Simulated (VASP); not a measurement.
Mn3IrN, 5 atoms in the cell. The structure is cubic, space group Pm-3m (No. 221). Conventional cell: a = 3.730 Å, b = 3.730 Å, c = 3.730 Å, α = 90.00°, β = 90.00°, γ = 90.00°. Around Mn (site symmetry 4/mmm) lie 2 N at 1.87 Å. Ir (site symmetry m-3m) has 12 Mn at 2.64 Å as nearest neighbours. N (site symmetry m-3m) has 6 Mn at 1.87 Å as nearest neighbours.  The cell isn't the ideal one: relaxed again under DFT PBE+D3(BJ), scalar-relativistic, plane waves, PAW.

- Program: VASP 6.6.1
- Task: single point
- Functional: PBE
- Dispersion: D3(BJ)
- Potentials or basis: VASP PAW PBE potentials, release 64 (Mn_pv, Ir, N)
- Cutoff: 520 eV
- k mesh: 10 × 10 × 10
- Occupations: gaussian, width 0.1 eV
- Spin: collinear spin, typed start
- Starting moments: [2.69, 2.69, 2.69, 0.28, 0.0] μB
- Dipole correction: no
- Further INCAR settings: ALGO = Normal; EDIFF = 1e-06; NBANDS = 38

Potentials or basis: VASP PAW PBE potentials, release 64 (Mn_pv, Ir, N).

Run with:

```console
$ cat potpaw_PBE.64/Mn_pv/POTCAR potpaw_PBE.64/Ir/POTCAR potpaw_PBE.64/N/POTCAR > POTCAR
$ mpirun -np 1 vasp_std > vasp.out
```

Hardware: 1 thread of Intel(R) Xeon(R) Platinum 8488C (Sapphire Rapids) (shared host).

Task: Estimate the wall time of this run.

Result: Wall time 3.2 min on 1 thread of Intel(R) Xeon(R) Platinum 8488C (Sapphire Rapids), on a shared host, peak memory 0.31 GiB. Counts: scf iterations 22, k points 56.
